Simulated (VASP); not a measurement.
# KRhO3 (Pm-3m) in VASP: further runs

One crystal, KRhO3, is run at these levels: LDA, PBEsol+D3(BJ); tasks: single point.

Program: VASP 6.6.1. These are calculated values, not measurements. Logs are shortened: lines on timing, memory, paths and dates and some standing lists are left out, and cuts for length are marked.

**1. The crystal as given**

Symmetry: Pm-3m, No. 221, cubic system. The conventional cell has a = 3.841 Å, b = 3.841 Å, c = 3.841 Å, α = 90.00°, β = 90.00°, γ = 90.00°. K (site symmetry m-3m) has 12 O at 2.72 Å as nearest neighbours. Rh (site symmetry m-3m) has 6 O at 1.92 Å as nearest neighbours. O (site symmetry 4/mmm) is surrounded by 2 Rh at 1.92 Å.

The cell comes from a database or a generator and needn't be the stable form of this composition.

**2. Single point, LDA**

Contents of INCAR:

```
SYSTEM = KRhO3
PREC = Accurate
ENCUT = 520
EDIFF = 1E-6
ISMEAR = 1
SIGMA = 0.1
LREAL = .FALSE.
LASPH = .TRUE.
NELM = 60
ALGO = Normal
ISIF = 2
LWAVE = .FALSE.
LCHARG = .FALSE.
NBANDS = 29
```

Contents of KPOINTS:

```
regular mesh
0
G
  7 7 7
  0 0 0
```

Contents of POSCAR:

```
KRhO3
1.0
    3.8409812713      0.0000000000      0.0000000000
    0.0000000000      3.8409812713      0.0000000000
    0.0000000000      0.0000000000      3.8409812713
K Rh O
1 1 3
Direct
    0.0000000000      0.0000000000      0.0000000000
    0.5000000000      0.5000000000      0.5000000000
    0.5000000000      0.5000000000      0.0000000000
    0.0000000000      0.5000000000      0.5000000000
    0.5000000000      0.0000000000      0.5000000000
```

Potentials or basis: VASP PAW LDA potentials, release 64 (K_sv, Rh_pv, O).

Launch:

```
> cat potpaw_LDA.64/K_sv/POTCAR potpaw_LDA.64/Rh_pv/POTCAR potpaw_LDA.64/O/POTCAR > POTCAR
> mpirun -np 1 vasp_std > vasp.out
```

OUTCAR:

```text
SYSTEM = KRhO3
   PREC = Accurate
   ENCUT = 520
   EDIFF = 1E-6
   ISMEAR = 1
   LREAL = .FALSE.
   LASPH = .TRUE.
   NELM = 60
   ISIF = 2

 ion  position               nearest neighbor table
   1  0.000  0.000  0.000-   3 2.72   4 2.72   5 2.72   4 2.72   5 2.72   3 2.72   4 2.72   4 2.72
                             3 2.72   5 2.72   5 2.72   3 2.72   2 3.33   2 3.33   2 3.33   2 3.33
   2  0.500  0.500  0.500-   3 1.92   4 1.92   5 1.92   3 1.92   5 1.92   4 1.92   1 3.33   1 3.33
                             1 3.33   1 3.33   1 3.33   1 3.33   1 3.33   1 3.33
   3  0.500  0.500  0.000-   2 1.92   2 1.92   1 2.72   1 2.72   1 2.72   1 2.72
   4  0.000  0.500  0.500-   2 1.92   2 1.92   1 2.72   1 2.72   1 2.72   1 2.72
   5  0.500  0.000  0.500-   2 1.92   2 1.92   1 2.72   1 2.72   1 2.72   1 2.72

  LATTYP: Found a simple cubic cell.
 ALAT       =     3.8409812713

  Lattice vectors:

 A1 = (   3.8409812713,   0.0000000000,   0.0000000000)
 A2 = (   0.0000000000,   3.8409812713,   0.0000000000)
 A3 = (   0.0000000000,   0.0000000000,   3.8409812713)

Analysis of symmetry for initial positions (statically):
=====================================================================
 Subroutine PRICEL returns:
 Original cell was already a primitive cell.

 Routine SETGRP: Setting up the symmetry group for a
 simple cubic supercell.

 Subroutine GETGRP returns: Found 48 space group operations
 (whereof 48 operations were pure point group operations)
 out of a pool of 48 trial point group operations.

The static configuration has the point symmetry O_h .

Analysis of symmetry for dynamics (positions and initial velocities):
=====================================================================
 Subroutine PRICEL returns:
 Original cell was already a primitive cell.

 Routine SETGRP: Setting up the symmetry group for a
 simple cubic supercell.

 Subroutine GETGRP returns: Found 48 space group operations
 (whereof 48 operations were pure point group operations)
 out of a pool of 48 trial point group operations.

The dynamic configuration has the point symmetry O_h .

 Subroutine INISYM returns: Found 48 space group operations
 (whereof 48 operations are pure point group operations),
 and found     1 'primitive' translations

----------------------------------------------------------------------------------------

                                     Primitive cell

  volume of cell :      56.6665

  direct lattice vectors                    reciprocal lattice vectors
     3.840981271  0.000000000  0.000000000     0.260350137  0.000000000  0.000000000
     0.000000000  3.840981271  0.000000000     0.000000000  0.260350137  0.000000000
     0.000000000  0.000000000  3.840981271     0.000000000  0.000000000  0.260350137

  length of vectors
     3.840981271  3.840981271  3.840981271     0.260350137  0.260350137  0.260350137

  position of ions in fractional coordinates (direct lattice)
     0.000000000  0.000000000  0.000000000
     0.500000000  0.500000000  0.500000000
     0.500000000  0.500000000  0.000000000
     0.000000000  0.500000000  0.500000000
     0.500000000  0.000000000  0.500000000

  ion indices of the primitive-cell ions
   primitive index   ion index
                 1           1
                 2           2
                 3           3
                 4           4
                 5           5

----------------------------------------------------------------------------------------

 KPOINTS: regular mesh

Automatic generation of k-mesh.
 Grid dimensions read from file:
 generate k-points for:    7    7    7

 Generating k-lattice:

  Cartesian coordinates                     Fractional coordinates (reciprocal lattice)
     0.037192877  0.000000000  0.000000000     0.142857143  0.000000000  0.000000000
     0.000000000  0.037192877  0.000000000     0.000000000  0.142857143  0.000000000
     0.000000000  0.000000000  0.037192877     0.000000000  0.000000000  0.142857143

  Length of vectors
     0.037192877  0.037192877  0.037192877

  Shift w.r.t. Gamma in fractional coordinates (k-lattice)
     0.000000000  0.000000000  0.000000000

 Subroutine IBZKPT returns following result:
 ===========================================

 Found     20 irreducible k-points:

 Following reciprocal coordinates:
            Coordinates               Weight
  0.000000  0.000000  0.000000      1.000000
  0.142857  0.000000  0.000000      6.000000
  0.285714  0.000000  0.000000      6.000000
  0.428571  0.000000  0.000000      6.000000
  0.142857  0.142857  0.000000     12.000000
  0.285714  0.142857  0.000000     24.000000
[... 12 lines left out ...]
  0.428571  0.428571  0.285714     24.000000
  0.428571  0.428571  0.428571      8.000000
   k-points           NKPTS =     20   k-points in BZ     NKDIM =     20   number of bands    NBANDS=     29
   number of dos      NEDOS =    301   number of ions     NIONS =      5
   total plane-waves  NPLWV =  27000
   dimension x,y,z NGX =    30 NGY =   30 NGZ =   30
   dimension x,y,z NGXF=    60 NGYF=   60 NGZF=   60
   ions per type =               1   1   3
   NGX,Y,Z   is equivalent  to a cutoff of  12.98, 12.98, 12.98 a.u.
   NGXF,Y,Z  is equivalent  to a cutoff of  25.97, 25.97, 25.97 a.u.
 SYSTEM =  KRhO3
   PREC   = accura    normal or accurate (medium, high low for compatibility)
   ISTART =      0    job   : 0-new  1-cont  2-samecut
   ICHARG =      2    charge: 1-file 2-atom 10-const
   ISPIN  =      1    spin polarized calculation?
   LNONCOLLINEAR =      F non collinear calculations
   LSORBIT =      F    spin-orbit coupling
   LASPH  =      T    aspherical Exc in radial PAW
   ENCUT  =  520.0 eV  38.22 Ry    6.18 a.u.   7.14  7.14  7.14*2*pi/ulx,y,z
   NELM   =     60;   NELMIN=  2; NELMDL= -5     # of ELM steps
   EDIFF  = 0.1E-05   stopping-criterion for ELM
   LREAL  =      F    real-space projection
   EDIFFG = 0.1E-04   stopping-criterion for IOM
   NSW    =      0    number of steps for IOM
   IBRION =     -1    ionic relax: 0-MD 1-quasi-New 2-CG
   NFREE  =      0    steps in history (QN), initial steepest desc. (CG)
   ISIF   =      2    stress and relaxation
   ISYM   =      2    0-nonsym 1-usesym 2-fastsym
   POTIM  = 0.5000    time-step for ionic-motion
   TEBEG  =    0.0;   TEEND  =   0.0 temperature during run
   PSTRESS=    0.0 pullay stress
   NELECT =      42.0000    total number of electrons
   NUPDOWN=      -1.0000    fix difference up-down
   EMIN   =  10.00;   EMAX   =-10.00  energy-range for DOS
   EFERMI =   0.00;   METHOD = LEGACY
   ISMEAR =     1;   SIGMA  =   0.10  broadening in eV -4-tet -1-fermi 0-gaus
   EFERMI_NEDOS =   21; number of points for ismear=-14 and -15
   IALGO  =     38    algorithm
   IMIX   =      4    mixing-type and parameters
     AMIX     =   0.40;   BMIX     =  1.00
     AMIX_MAG =   1.60;   BMIX_MAG =  1.00
  volume/ion in A,a.u.               =      11.33        76.48
  Fermi-wavevector in a.u.,A,eV,Ry     =   1.481548  2.799720 29.864578  2.194985
  Thomas-Fermi vector in A             =   2.595445
   LORBIT       =      0    0 simple, 1 ext, 2 COOP (PROOUT), +10 PAW based schemes
   GGA     = CA    functional components
   LHFCALC =     F    Hartree Fock is set to
   AEXX    =    0.0000 exact exchange contribution
   IVDW    =     0    specifies the selected vdW correction
   LEPSILON=     F    determine dielectric tensor
   LRPA    =     F    only Hartree local field effects (RPA)
 non-spin polarized calculation
 Methfessel and Paxton  Order N= 1 SIGMA  =   0.10
  energy-cutoff  :      520.00
  volume of cell :       56.67
 maximum number of plane-waves:      1551
 NGX is ok and might be reduce to    30
   NGX = 15   NGY = 15   NGZ = 15

 number of electron      42.0000031 magnetization

 Free energy of the ion-electron system (eV)
  ---------------------------------------------------
  ext. energy  EPLUGINS =         0.00000000
  ---------------------------------------------------
  free energy    TOTEN  =       -31.58052263 eV

  energy without entropy =      -31.56682702  energy(sigma->0) =      -31.57595742

 E-fermi :   4.0770     XC(G=0): -12.0616

 val. band max:        4.0587553390   @ k =   0.4286   0.4286   0.0000
 cond. band min:       4.0790511547   @ k =   0.4286   0.4286   0.1429
 fundamental gap:      0.0202958157
 Fermi energy:         4.0770234408

 k-point     1 :       0.0000    0.0000    0.0000
  band No.  band energies     occupation
      1     -44.3759      2.00000
      2     -44.3759      2.00000
      3     -44.3759      2.00000
      4     -23.3388      2.00000
      5     -14.6097      2.00000
      6     -13.7257      2.00000
[... 21 lines left out ...]
     28      14.3420      0.00000
     29      14.3420      0.00000

 k-point     2 :       0.1429    0.0000    0.0000
  band No.  band energies     occupation
      1     -44.3783      2.00000
      2     -44.3757      2.00000
      3     -44.3757      2.00000
      4     -23.3294      2.00000
      5     -14.5658      2.00000
      6     -13.7194      2.00000
[... 21 lines left out ...]
     28      14.3011      0.00000
     29      14.4845      0.00000

 k-point     3 :       0.2857    0.0000    0.0000
  band No.  band energies     occupation
      1     -44.3838      2.00000
      2     -44.3754      2.00000
      3     -44.3754      2.00000
      4     -23.3082      2.00000
      5     -14.5198      2.00000
      6     -13.7060      2.00000
[... 21 lines left out ...]
     28      14.2086      0.00000
     29      14.7907      0.00000

 k-point     4 :       0.4286    0.0000    0.0000
  band No.  band energies     occupation
      1     -44.3882      2.00000
      2     -44.3752      2.00000
      3     -44.3752      2.00000
      4     -23.2911      2.00000
      5     -14.5234      2.00000
      6     -13.6951      2.00000
[... 469 lines left out ...]
     28      14.5442      0.00000
     29      15.3411      0.00000

 k-point    19 :       0.4286    0.4286    0.2857
  band No.  band energies     occupation
      1     -44.3870      2.00000
      2     -44.3869      2.00000
      3     -44.3823      2.00000
      4     -23.2409      2.00000
      5     -13.5616      2.00000
      6     -13.2309      2.00000
[... 21 lines left out ...]
     28      14.9139      0.00000
     29      15.8138      0.00000

 k-point    20 :       0.4286    0.4286    0.4286
  band No.  band energies     occupation
      1     -44.3867      2.00000
      2     -44.3867      2.00000
      3     -44.3867      2.00000
      4     -23.2311      2.00000
      5     -13.2518      2.00000
      6     -13.1737      2.00000
[... 21 lines left out ...]
     28      15.2210      0.00000
     29      15.7619      0.00000

------------------------ aborting loop because EDIFF is reached ----------------------------------------

  FORCE on cell =-STRESS in cart. coord.  units (eV):
  Direction    XX          YY          ZZ          XY          YZ          ZX
  --------------------------------------------------------------------------------------
  -------------------------------------------------------------------------------------
  Total        0.3273219      0.3273219      0.3273219     -0.0000000     -0.0000000     -0.0000000
  in kB        9.2546309      9.2546309      9.2546309     -0.0000000     -0.0000000     -0.0000000
  external PRESSURE =       9.2546309 kB  Pullay stress =       0.0000000 kB

 VOLUME and BASIS-vectors are now :
 -----------------------------------------------------------------------------
  energy-cutoff  :      520.00
  volume of cell :       56.67
      direct lattice vectors                 reciprocal lattice vectors
     3.840981271  0.000000000  0.000000000     0.260350137  0.000000000  0.000000000
     0.000000000  3.840981271  0.000000000     0.000000000  0.260350137  0.000000000
     0.000000000  0.000000000  3.840981271     0.000000000  0.000000000  0.260350137

 POSITION                                       TOTAL-FORCE (eV/Angst)
 -----------------------------------------------------------------------------------
      0.00000      0.00000      0.00000         0.000000      0.000000      0.000000
      1.92049      1.92049      1.92049         0.000000      0.000000      0.000000
      1.92049      1.92049      0.00000         0.000000      0.000000      0.000000
      0.00000      1.92049      1.92049         0.000000      0.000000      0.000000
      1.92049      0.00000      1.92049         0.000000      0.000000      0.000000
 -----------------------------------------------------------------------------------
    total drift:                                0.000000      0.000000     -0.000000

  FREE ENERGIE OF THE ION-ELECTRON SYSTEM (eV)
  ---------------------------------------------------
  free  energy   TOTEN  =       -31.5805226251 eV

  energy  without entropy=      -31.5668270246  energy(sigma->0) =      -31.57595742
```

Wall time 18 s (1 thread of Intel Xeon 6975P-C (Granite Rapids), shared host); peak memory 0.16 GiB.

Results:

* Free energy: -31.5805 eV
* Pressure: 0.9 GPa
* Band gap on the k mesh: none (metal or under the smearing width)

**3. Single point, PBEsol+D3(BJ)**

This run uses another cell than the first one, of 11.55 Å³/atom, 1.019 times its volume.

Contents of INCAR:

```
PREC = Accurate
ENCUT = 520
EDIFF = 1E-6
ISMEAR = 1
SIGMA = 0.1
LREAL = F
LASPH = T
NELM = 100
ALGO = Normal
ISIF = 2
LWAVE = F
LCHARG = F
GGA = PS
IVDW = 12
NBANDS = 29
```

Contents of KPOINTS:

```
Automatic mesh
0
Gamma
  7 7 7
```

Changes to POSCAR since step 2:

```diff
@@ -2,5 +2,5 @@
 1.0
-    3.8409812713      0.0000000000      0.0000000000
-    0.0000000000      3.8409812713      0.0000000000
-    0.0000000000      0.0000000000      3.8409812713
+    3.8648460322      0.0000000000      0.0000000000
+    0.0000000000      3.8648460322      0.0000000000
+    0.0000000000      0.0000000000      3.8648460322
 K Rh O
```

Potentials or basis: VASP PAW PBE potentials, release 64 (K_sv, Rh_pv, O).

Launch:

```
> cat potpaw_PBE.64/K_sv/POTCAR potpaw_PBE.64/Rh_pv/POTCAR potpaw_PBE.64/O/POTCAR > POTCAR
> mpirun -np 1 vasp_std > vasp.out
```

OUTCAR:

```text
PREC = Accurate
   ENCUT = 520
   EDIFF = 1E-6
   ISMEAR = 1
   LREAL = F
   LASPH = T
   NELM = 100
   ISIF = 2
   GGA = PS
   IVDW = 12
 IVDW          = 12

 ion  position               nearest neighbor table
   1  0.000  0.000  0.000-   3 2.73   4 2.73   5 2.73   4 2.73   5 2.73   3 2.73   4 2.73   4 2.73
                             3 2.73   5 2.73   5 2.73   3 2.73   2 3.35   2 3.35   2 3.35   2 3.35
   2  0.500  0.500  0.500-   3 1.93   4 1.93   5 1.93   3 1.93   5 1.93   4 1.93   1 3.35   1 3.35
                             1 3.35   1 3.35   1 3.35   1 3.35   1 3.35   1 3.35
   3  0.500  0.500  0.000-   2 1.93   2 1.93   1 2.73   1 2.73   1 2.73   1 2.73
   4  0.000  0.500  0.500-   2 1.93   2 1.93   1 2.73   1 2.73   1 2.73   1 2.73
   5  0.500  0.000  0.500-   2 1.93   2 1.93   1 2.73   1 2.73   1 2.73   1 2.73

  LATTYP: Found a simple cubic cell.
 ALAT       =     3.8648460322

  Lattice vectors:

 A1 = (   3.8648460322,   0.0000000000,   0.0000000000)
 A2 = (   0.0000000000,   3.8648460322,   0.0000000000)
 A3 = (   0.0000000000,   0.0000000000,   3.8648460322)

Analysis of symmetry for initial positions (statically):
[... 179 lines left out ...]
 cond. band min:       4.0273045210   @ k =   0.4286   0.4286   0.1429
 fundamental gap:      0.0176104118
 Fermi energy:         4.0228538834

 k-point     1 :       0.0000    0.0000    0.0000
  band No.  band energies     occupation
      1     -44.4909      2.00000
      2     -44.4909      2.00000
      3     -44.4909      2.00000
      4     -23.6128      2.00000
      5     -14.7500      2.00000
      6     -13.8835      2.00000
[... 629 lines left out ...]
     28      15.2517      0.00000
     29      15.7807      0.00000

------------------------ aborting loop because EDIFF is reached ----------------------------------------

 Edisp (eV)   -1.04446

 E8    (eV) :    -0.6766

  FORCE on cell =-STRESS in cart. coord.  units (eV):
  Direction    XX          YY          ZZ          XY          YZ          ZX
  --------------------------------------------------------------------------------------
  -------------------------------------------------------------------------------------
  Total       0.14186     0.14186     0.14186     0.00000    -0.00000     0.00000
  in kB       3.93718     3.93718     3.93718     0.00000    -0.00000     0.00000
  external pressure =        3.94 kB  Pullay stress =        0.00 kB

 VOLUME and BASIS-vectors are now :
 -----------------------------------------------------------------------------
  energy-cutoff  :      520.00
  volume of cell :       57.73
      direct lattice vectors                 reciprocal lattice vectors
     3.864846032  0.000000000  0.000000000     0.258742520  0.000000000  0.000000000
     0.000000000  3.864846032  0.000000000     0.000000000  0.258742520  0.000000000
     0.000000000  0.000000000  3.864846032     0.000000000  0.000000000  0.258742520

 POSITION                                       TOTAL-FORCE (eV/Angst)
 -----------------------------------------------------------------------------------
      0.00000      0.00000      0.00000         0.000000      0.000000      0.000000
      1.93242      1.93242      1.93242         0.000000      0.000000      0.000000
      1.93242      1.93242      0.00000         0.000000      0.000000      0.000000
      0.00000      1.93242      1.93242         0.000000      0.000000      0.000000
      1.93242      0.00000      1.93242         0.000000      0.000000      0.000000
 -----------------------------------------------------------------------------------
    total drift:                                0.000000      0.000000     -0.000000

  FREE ENERGIE OF THE ION-ELECTRON SYSTEM (eV)
  ---------------------------------------------------
  free  energy   TOTEN  =       -30.2391564747 eV

  energy  without entropy=      -30.2250541434  energy(sigma->0) =      -30.23445570
```

OSZICAR:

```text
N       E                     dE             d eps       ncg     rms          rms(c)
DAV:   1     0.412968476991E+03    0.41297E+03   -0.24687E+04  1160   0.153E+03
DAV:   2    -0.140038882485E+02   -0.42697E+03   -0.41156E+03  1283   0.443E+02
DAV:   3    -0.380047174756E+02   -0.24001E+02   -0.23769E+02  1320   0.104E+02
DAV:   4    -0.386769771551E+02   -0.67226E+00   -0.67036E+00  1874   0.150E+01
DAV:   5    -0.386854448483E+02   -0.84677E-02   -0.84641E-02  1359   0.132E+00    0.373E+01
DAV:   6    -0.333061308707E+02    0.53793E+01   -0.11100E+02  1304   0.602E+01    0.331E+01
DAV:   7    -0.295714851960E+02    0.37346E+01   -0.30663E+01  1265   0.401E+01    0.868E+00
DAV:   8    -0.292077200867E+02    0.36377E+00   -0.17131E+00  1315   0.108E+01    0.316E+00
DAV:   9    -0.291948289314E+02    0.12891E-01   -0.94715E-02  1307   0.249E+00    0.146E+00
DAV:  10    -0.291953023392E+02   -0.47341E-03   -0.82211E-03  1521   0.629E-01    0.182E-01
DAV:  11    -0.291947583411E+02    0.54400E-03   -0.31345E-03  1325   0.423E-01    0.105E-01
DAV:  12    -0.291947012782E+02    0.57063E-04   -0.20604E-04  1503   0.114E-01    0.350E-02
DAV:  13    -0.291946941439E+02    0.71342E-05   -0.24399E-05  1450   0.450E-02    0.128E-02
DAV:  14    -0.291946943548E+02   -0.21085E-06   -0.12136E-05  1345   0.242E-02    0.695E-03
DAV:  15    -0.291946941445E+02    0.21027E-06   -0.16954E-06   954   0.936E-03
   1 F= -.30239156E+02 E0= -.30234456E+02  d E =-.141023E-01
```

Run time: 16 s. Hardware: 1 thread of Intel Xeon 6975P-C (Granite Rapids), shared host; peak memory 0.19 GiB.

What came out:

| Item | Value |
| --- | --- |
| Free energy | -30.2392 eV |
| Pressure | 0.4 GPa |
| Band gap on the k mesh | none (metal or under the smearing width) |
| Dispersion energy per atom | -0.209 eV |

Levels at points of the mesh, in eV from the Fermi level:
```
           k point  band 18  band 19  band 20  band 21  band 22  band 23  band 24  band 25
(0.00, 0.00, 0.00)    -2.00    -2.00    -1.62    -1.62    -1.62    -0.91    -0.91     6.72
```

Caveat: the PAW data sets were made with another functional, which shifts forces and pressure a little; pairwise dispersion overbinds metals, which lowers pressure and volume.
